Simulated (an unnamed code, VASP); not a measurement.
# Ge: VASP beside the unnamed code

Wanted: the spread between two codes on one cell, functional and k mesh. The cell is taken from a series of VASP runs on this material, whose earlier steps may have relaxed, scaled or displaced it; both programs get it as it stands.

Calculated with the unnamed code; plane waves, with VASP 6.6.1 beside it; zone-centre phonons at LDA.

### 1. The structure

The structure is cubic, space group Fd-3m (No. 227). Conventional cell: a = 5.622 Å, b = 5.622 Å, c = 5.622 Å, α = 90.00°, β = 90.00°, γ = 90.00°. Nearest to Ge lie 4 Ge at 2.43 Å. That group holds within 0.01 Å; judged at 0.001 Å it is I4_1/amd (No. 141).

As a file:

```cif
data_structure
_symmetry_space_group_name_H-M 'P 1'
_symmetry_Int_Tables_number 1
_cell_length_a 3.9765
_cell_length_b 3.9765
_cell_length_c 5.6187
_cell_angle_alpha 90.000
_cell_angle_beta 90.000
_cell_angle_gamma 90.000
_cell_volume 88.85
loop_
_atom_site_label
_atom_site_type_symbol
_atom_site_fract_x
_atom_site_fract_y
_atom_site_fract_z
_atom_site_occupancy
Ge1 Ge 0.00000 0.00000 0.50000 1
Ge2 Ge 0.50000 0.50000 0.00000 1
Ge3 Ge 0.50000 0.00000 0.75000 1
Ge4 Ge 0.00000 0.50000 0.25000 1
```

### 2. VASP: zone-centre phonons, LDA

Second derivatives magnify differences that forces hide, and they need a tight electronic threshold.

Lines of VASP's logs that name or quote its potential files are left out.

INCAR reads:

```
SYSTEM = Ge
PREC = Accurate
ENCUT = 500
EDIFF = 1E-08
NELM = 100
ISMEAR = 0
SIGMA = 0.05
LREAL = .FALSE.
ALGO = Normal
GGA = CA
NBANDS = 34
LORBIT = 11
LWAVE = .FALSE.
LCHARG = .FALSE.
KPAR = 8
IBRION = 8
ISIF = 2
```

POSCAR reads:

```
Ge
1.0
    3.9764803261      0.0000000000      0.0000000000
    0.0000000000      3.9764803261      0.0000000000
    0.0000000000      0.0000000000      5.6187492714
Ge
4
Direct
    0.0000000000      0.0000000000      0.5000000000
    0.5000000000      0.5000000000      0.0000000000
    0.5000000000      0.0000000000      0.7500000000
    0.0000000000      0.5000000000      0.2500000000
```

KPOINTS reads:

```
Automatic mesh
0
Gamma
10 10 8
0 0 0
```

The projector-augmented-wave data sets are Ge_d (LDA family, release 64).

On the command line:

```console
mpirun -np 8 vasp_std
```

Numbers of over 12 decimals in the logs are rounded to 6 here.

The program printed:

```text
[banner, memory and clock lines left out]
running    8 mpi-ranks, on    1 nodes
 distrk:  each k-point on    1 cores,    8 groups
 distr:  one band on    1 cores,    1 groups

 POSCAR found type information on POSCAR Ge
 POSCAR found :  1 types and       4 ions
|                                                                             |
|           W    W    AA    RRRRR   N    N  II  N    N   GGGG   !!!           |
|           W    W   A  A   R    R  NN   N  II  NN   N  G    G  !!!           |
|           W    W  A    A  R    R  N N  N  II  N N  N  G       !!!           |
|           W WW W  AAAAAA  RRRRR   N  N N  II  N  N N  G  GGG   !            |
|           WW  WW  A    A  R   R   N   NN  II  N   NN  G    G                |
|           W    W  A    A  R    R  N    N  II  N    N   GGGG   !!!           |
|                                                                             |
|     For optimal performance we recommend to set                             |
|       NCORE = 2 up to number-of-cores-per-socket                            |
|     NCORE specifies how many cores store one orbital (NPAR=cpu/NCORE).      |
|     This setting can greatly improve the performance of VASP for DFT.       |
|     The default, NCORE=1 might be grossly inefficient on modern             |
|     multi-core architectures or massively parallel machines. Do your        |
|     Unfortunately you need to use the default for GW and RPA                |
|     calculations (for HF NCORE is supported but not extensively tested      |
|     yet).                                                                   |
|                                                                             |

 LDA part: xc-table for (Slater(with rela. corr.)+CA(PZ))
 , standard interpolation
 POSCAR, INCAR and KPOINTS ok, starting setup
 FFT: planning ... GRIDC
 FFT: planning ... GRID_SOFT
 FFT: planning ... GRID
 WAVECAR not read
 entering main loop
       N       E                     dE             d eps       ncg     rms          rms(c)
DAV:   1     0.482909274181E+03    0.48291E+03   -0.28437E+04  8200   0.442E+03
DAV:   2     0.613426568041E+02   -0.42157E+03   -0.41383E+03  7156   0.800E+02
DAV:   3    -0.169943901540E+02   -0.78337E+02   -0.77279E+02  7972   0.210E+02
DAV:   4    -0.210637762923E+02   -0.40694E+01   -0.40584E+01  8146   0.567E+01
DAV:   5    -0.211450740990E+02   -0.81298E-01   -0.81256E-01  8172   0.878E+00    0.478E+00
DAV:   6    -0.209021659524E+02    0.24291E+00   -0.11481E-01  7942   0.225E+00    0.273E+00
DAV:   7    -0.207796586122E+02    0.12251E+00   -0.18827E-01  7616   0.242E+00    0.191E-01
DAV:   8    -0.207813656077E+02   -0.17070E-02   -0.14299E-02  8216   0.105E+00    0.882E-02
DAV:   9    -0.207814919688E+02   -0.12636E-03   -0.23445E-04  8314   0.991E-02    0.226E-02
DAV:  10    -0.207814838337E+02    0.81351E-05   -0.20789E-05  9540   0.647E-02    0.127E-02
DAV:  11    -0.207814836669E+02    0.16679E-06   -0.23448E-06  8720   0.163E-02    0.215E-03
DAV:  12    -0.207814835228E+02    0.14420E-06   -0.47533E-07  8500   0.567E-03    0.599E-04
DAV:  13    -0.207814835199E+02    0.28504E-08   -0.24504E-08  5998   0.941E-04
   1 F= -.20781484E+02 E0= -.20781427E+02  d E =-.112565E-03
 Linear response reoptimize wavefunctions to high precision
DAV:   1    -0.207814835201E+02   -0.22192E-09   -0.44257E-09  4316   0.110E-03
DAV:   2    -0.207814835202E+02   -0.11096E-09   -0.57360E-10  4026   0.207E-04
DAV:   3    -0.207814835202E+02    0.72760E-11   -0.13897E-10  3962   0.123E-04
 Linear response DOF=           2
 Linear response progress:
  Degree of freedom:   1/  2
       N       E                     dE             d eps       ncg     rms          rms(c)
RMM:   1    -0.190108032264E+00   -0.19011E+00    0.86058E+00 21977   0.373E+01
RMM:   2    -0.197408379483E+00   -0.73003E-02   -0.14047E-02 24938   0.919E-01    0.732E-02
RMM:   3    -0.197625630518E+00   -0.21725E-03   -0.15498E-03 28865   0.338E-01    0.425E-02
RMM:   4    -0.197608259969E+00    0.17371E-04   -0.13802E-04 29237   0.709E-02    0.580E-03
RMM:   5    -0.197611372162E+00   -0.31122E-05   -0.54558E-05 30032   0.217E-02    0.245E-03
RMM:   6    -0.197615570613E+00   -0.41985E-05   -0.15905E-05 28262   0.568E-03    0.749E-04
RMM:   7    -0.197617357075E+00   -0.17865E-05   -0.27201E-06 30557   0.220E-03    0.191E-04
RMM:   8    -0.197617789432E+00   -0.43236E-06   -0.27054E-06 29683   0.959E-04    0.421E-05
RMM:   9    -0.197617616259E+00    0.17317E-06   -0.30303E-06 31381   0.532E-04    0.355E-05
RMM:  10    -0.197617598237E+00    0.18022E-07   -0.59302E-06 31236   0.380E-04    0.960E-06
RMM:  11    -0.197617665995E+00   -0.67758E-07   -0.44125E-06 32368   0.311E-04    0.760E-06
RMM:  12    -0.197617523296E+00    0.14270E-06   -0.29779E-06 33102   0.284E-04    0.320E-06
RMM:  13    -0.197617389493E+00    0.13380E-06   -0.19127E-06 33169   0.267E-04    0.169E-06
RMM:  14    -0.197617529188E+00   -0.13970E-06   -0.12031E-06 33080   0.259E-04    0.106E-06
RMM:  15    -0.197617411774E+00    0.11741E-06   -0.66828E-07 32566   0.253E-04    0.262E-07
RMM:  16    -0.197617388121E+00    0.23653E-07   -0.28898E-07 28554   0.249E-04    0.853E-07
RMM:  17    -0.197617430341E+00   -0.42220E-07    0.21819E-08 27955   0.247E-04    0.123E-06
RMM:  18    -0.197617392065E+00    0.38276E-07    0.23314E-07 27838   0.246E-04    0.222E-06
RMM:  19    -0.197617353288E+00    0.38778E-07    0.27619E-07 26979   0.245E-04    0.210E-06
RMM:  20    -0.197617398393E+00   -0.45106E-07    0.45745E-07 26726   0.245E-04    0.221E-06
RMM:  21    -0.197617380732E+00    0.17661E-07    0.48305E-07 26717   0.244E-04    0.222E-06
 first order change of Fermi-energy   0.31349E-05
 force on displaced ion       1 direction 1 : -10.977   0.000  -0.001
 Linear response progress:
  Degree of freedom:   2/  2
       N       E                     dE             d eps       ncg     rms          rms(c)
RMM:   1    -0.197838074204E+00   -0.19784E+00    0.85929E+00 14408   0.376E+01
RMM:   2    -0.202385511993E+00   -0.45474E-02   -0.21468E-02 17504   0.152E+00    0.781E-02
RMM:   3    -0.203144969717E+00   -0.75946E-03   -0.39392E-03 20896   0.516E-01    0.440E-02
RMM:   4    -0.203036868531E+00    0.10810E-03   -0.12600E-04 18406   0.129E-01    0.112E-02
RMM:   5    -0.203047508593E+00   -0.10640E-04   -0.79850E-05 21634   0.589E-02    0.407E-03
RMM:   6    -0.203061732074E+00   -0.14223E-04   -0.14848E-05 19258   0.127E-02    0.222E-03
RMM:   7    -0.203079082163E+00   -0.17350E-04   -0.55226E-06 18513   0.749E-03    0.401E-04
RMM:   8    -0.203076046869E+00    0.30353E-05    0.52588E-07 20424   0.352E-03    0.234E-04
RMM:   9    -0.203075885180E+00    0.16169E-06   -0.67897E-07 21709   0.113E-03    0.840E-05
RMM:  10    -0.203075611524E+00    0.27366E-06   -0.26789E-07 22217   0.466E-04    0.370E-05
RMM:  11    -0.203075579977E+00    0.31547E-07    0.52477E-08 22494   0.321E-04    0.821E-06
RMM:  12    -0.203075594680E+00   -0.14703E-07   -0.27225E-07 22395   0.267E-04    0.242E-06
RMM:  13    -0.203075651069E+00   -0.56389E-07   -0.36988E-07 23382   0.254E-04    0.147E-06
RMM:  14    -0.203075674965E+00   -0.23896E-07   -0.38650E-07 22611   0.247E-04    0.369E-07
RMM:  15    -0.203075559508E+00    0.11546E-06   -0.56829E-07 23543   0.243E-04    0.400E-07
RMM:  16    -0.203075603883E+00   -0.44376E-07   -0.47199E-07 19882   0.240E-04    0.199E-07
RMM:  17    -0.203075741542E+00   -0.13766E-06   -0.59870E-07 19425   0.239E-04    0.697E-08
 first order change of Fermi-energy   0.12518E-04
 force on displaced ion       1 direction 3 :   0.000   0.000 -12.994
 Linear response finished
```

OUTCAR, selected parts (step 2):

```text
ion  position               nearest neighbor table
   1  0.000  0.000  0.500-   3 2.43   4 2.43   4 2.43   3 2.43
   2  0.500  0.500  0.000-   3 2.43   4 2.43   3 2.43   4 2.43
   3  0.500  0.000  0.750-   1 2.43   2 2.43   2 2.43   1 2.43
   4  0.000  0.500  0.250-   1 2.43   2 2.43   1 2.43   2 2.43

  LATTYP: Found a simple tetragonal cell.
 ALAT       =     3.9764803261
 C/A-ratio  =     1.4129956169

 Subroutine GETGRP returns: Found 16 space group operations
 (whereof  8 operations were pure point group operations)

The static configuration has the point symmetry D_2d.
 The point group associated with its full space group is D_4h.

 Found    105 irreducible k-points:

   k-points           NKPTS =    105   k-points in BZ     NKDIM =    105   number of bands    NBANDS=     34

   dimension x,y,z NGX =    30 NGY =   30 NGZ =   42
   dimension x,y,z NGXF=    60 NGYF=   60 NGZF=   84

   ENCUT  =  500.0 eV  36.75 Ry    6.06 a.u.   7.25  7.25 10.24*2*pi/ulx,y,z

   NELECT =      56.0000    total number of electrons

 k-points in reciprocal lattice and weights: Automatic mesh
   0.00000000  0.00000000  0.00000000       0.001
   0.10000000  0.00000000  0.00000000       0.005
   0.20000000  0.00000000  0.00000000       0.005
   0.30000000  0.00000000  0.00000000       0.005
   0.40000000  0.00000000  0.00000000       0.005
   0.50000000  0.00000000  0.00000000       0.003
   0.10000000  0.10000000  0.00000000       0.005
   0.20000000  0.10000000  0.00000000       0.010
   0.30000000  0.10000000  0.00000000       0.010
[...]
0.50000000  0.40000000  0.50000000       0.005
   0.50000000  0.50000000  0.50000000       0.001

 average (electrostatic) potential at core
       1 -75.2409       2 -75.2409       3 -75.2409       4 -75.2409

  Total        0.0190131      0.0190131      0.0279494      0.0000000      0.0000000      0.0000000
  in kB        0.3428665      0.3428665      0.5040183      0.0000000      0.0000000      0.0000000
  external PRESSURE =       0.3965838 kB  Pullay stress =       0.0000000 kB

  energy-cutoff  :      500.00
  volume of cell :       88.85
      direct lattice vectors                 reciprocal lattice vectors
     3.976480326  0.000000000  0.000000000     0.251478674  0.000000000  0.000000000
     0.000000000  3.976480326  0.000000000     0.000000000  0.251478674  0.000000000
     0.000000000  0.000000000  5.618749271     0.000000000  0.000000000  0.177975551

 POSITION                                       TOTAL-FORCE (eV/Angst)
 -----------------------------------------------------------------------------------
      0.00000      0.00000      2.80937         0.000000     -0.000000      0.000000
      1.98824      1.98824      0.00000         0.000000     -0.000000      0.000000
      1.98824      0.00000      4.21406        -0.000000      0.000000      0.000000
      0.00000      1.98824      1.40469        -0.000000      0.000000     -0.000000
 -----------------------------------------------------------------------------------
    total drift:                                0.000000      0.000000      0.000000

 Eigenvectors and eigenvalues of the dynamical matrix
 ----------------------------------------------------

   1 f  =    8.859876 THz    55.668243 2PiTHz  295.533651 cm-1    36.641486 meV
             X         Y         Z           dx          dy          dz
      0.000000  0.000000  2.809375    -0.499265    0.027101    0.000000
      1.988240  1.988240  0.000000    -0.499265    0.027101   -0.000000
      1.988240  0.000000  4.214062     0.499265   -0.027101    0.000000
      0.000000  1.988240  1.404687     0.499265   -0.027101    0.000000

   2 f  =    8.859876 THz    55.668243 2PiTHz  295.533651 cm-1    36.641486 meV
             X         Y         Z           dx          dy          dz
      0.000000  0.000000  2.809375     0.027101    0.499265    0.000000
      1.988240  1.988240  0.000000     0.027101    0.499265    0.000000
      1.988240  0.000000  4.214062    -0.027101   -0.499265   -0.000000
      0.000000  1.988240  1.404687    -0.027101   -0.499265   -0.000000

   3 f  =    8.676152 THz    54.513872 2PiTHz  289.405288 cm-1    35.881666 meV
             X         Y         Z           dx          dy          dz
      0.000000  0.000000  2.809375     0.000000    0.000000   -0.500000
      1.988240  1.988240  0.000000     0.000000    0.000000   -0.500000
      1.988240  0.000000  4.214062    -0.000000   -0.000000    0.500000
      0.000000  1.988240  1.404687    -0.000000   -0.000000    0.500000

   4 f  =    8.050311 THz    50.581598 2PiTHz  268.529483 cm-1    33.293398 meV
             X         Y         Z           dx          dy          dz
      0.000000  0.000000  2.809375     0.496936    0.055268   -0.000000
      1.988240  1.988240  0.000000    -0.496936   -0.055268    0.000000
      1.988240  0.000000  4.214062    -0.496936    0.055268    0.000000
      0.000000  1.988240  1.404687     0.496936   -0.055268   -0.000000

   5 f  =    8.050311 THz    50.581598 2PiTHz  268.529483 cm-1    33.293398 meV
             X         Y         Z           dx          dy          dz
      0.000000  0.000000  2.809375     0.055268   -0.496936    0.000000
      1.988240  1.988240  0.000000    -0.055268    0.496936    0.000000
      1.988240  0.000000  4.214062    -0.055268   -0.496936   -0.000000
      0.000000  1.988240  1.404687     0.055268    0.496936   -0.000000

   6 f  =    7.059367 THz    44.355312 2PiTHz  235.475141 cm-1    29.195183 meV
             X         Y         Z           dx          dy          dz
      0.000000  0.000000  2.809375     0.000000   -0.000000    0.707107
      1.988240  1.988240  0.000000    -0.000000   -0.000000   -0.707107
      1.988240  0.000000  4.214062    -0.000000    0.000000   -0.000000
      0.000000  1.988240  1.404687     0.000000    0.000000    0.000000

   7 f  =    7.059367 THz    44.355312 2PiTHz  235.475141 cm-1    29.195183 meV
             X         Y         Z           dx          dy          dz
      0.000000  0.000000  2.809375    -0.000000    0.000000    0.000000
      1.988240  1.988240  0.000000     0.000000   -0.000000    0.000000
      1.988240  0.000000  4.214062     0.000000    0.000000    0.707107
      0.000000  1.988240  1.404687    -0.000000   -0.000000   -0.707107

   8 f  =    2.119440 THz    13.316835 2PiTHz   70.696914 cm-1     8.765296 meV
             X         Y         Z           dx          dy          dz
      0.000000  0.000000  2.809375    -0.091398   -0.491575    0.000000
      1.988240  1.988240  0.000000     0.091398    0.491575    0.000000
      1.988240  0.000000  4.214062    -0.091398    0.491575    0.000000
      0.000000  1.988240  1.404687     0.091398   -0.491575    0.000000

   9 f  =    2.119440 THz    13.316835 2PiTHz   70.696914 cm-1     8.765296 meV
             X         Y         Z           dx          dy          dz
      0.000000  0.000000  2.809375    -0.491575    0.091398   -0.000000
      1.988240  1.988240  0.000000     0.491575   -0.091398    0.000000
      1.988240  0.000000  4.214062    -0.491575   -0.091398   -0.000000
      0.000000  1.988240  1.404687     0.491575    0.091398   -0.000000

  10 f  =    0.000000 THz     0.000000 2PiTHz    0.000002 cm-1     0.000000 meV
             X         Y         Z           dx          dy          dz
      0.000000  0.000000  2.809375     0.238408    0.430622   -0.087899
      1.988240  1.988240  0.000000     0.238408    0.430622   -0.087899
      1.988240  0.000000  4.214062     0.238408    0.430622   -0.087899
      0.000000  1.988240  1.404687     0.238408    0.430622   -0.087899

  11 f/i=    0.000000 THz     0.000001 2PiTHz    0.000003 cm-1     0.000000 meV
             X         Y         Z           dx          dy          dz
      0.000000  0.000000  2.809375     0.435820   -0.218717    0.110562
      1.988240  1.988240  0.000000     0.435820   -0.218717    0.110562
      1.988240  0.000000  4.214062     0.435820   -0.218717    0.110562
      0.000000  1.988240  1.404687     0.435820   -0.218717    0.110562

  12 f/i=    0.000000 THz     0.000001 2PiTHz    0.000006 cm-1     0.000001 meV
             X         Y         Z           dx          dy          dz
      0.000000  0.000000  2.809375     0.056771   -0.129334   -0.479635
      1.988240  1.988240  0.000000     0.056771   -0.129334   -0.479635
      1.988240  0.000000  4.214062     0.056771   -0.129334   -0.479635
      0.000000  1.988240  1.404687     0.056771   -0.129334   -0.479635

 ELASTIC MODULI CONTR FROM IONIC RELAXATION (kBar)
 Direction    XX          YY          ZZ          XY          YZ          ZX
 --------------------------------------------------------------------------------
 XX        -243.3446    243.3446      0.0000      0.0000      0.0000     -0.0000
 YY         243.3446   -243.3446     -0.0000      0.0000     -0.0000      0.0000
 ZZ           0.0000     -0.0000     -0.0000      0.0000     -0.0000     -0.0000
 XY           0.0000      0.0000      0.0000      0.0000      0.0000      0.0000
 YZ           0.0000     -0.0000     -0.0000      0.0000   -189.6907     -0.0000
 ZX          -0.0000      0.0000     -0.0000      0.0000     -0.0000   -232.8732
 --------------------------------------------------------------------------------
```

Energies printed during the response cycles are not total energies of the cell.

[end of part 1 of 2]

[Lines on the potential files, build, host, timing and source positions are cut from VASP's logs without a mark.]

[Logs are printed without paths, hosts, clocks, repeated set-up lines and the standing remarks that a program may print on its own settings, such as how far it seeks lower states.]

[Hosts, paths, dates, database ids (printed as entryN), source tags and the programs' standing remarks are cut or masked in the printed files.]
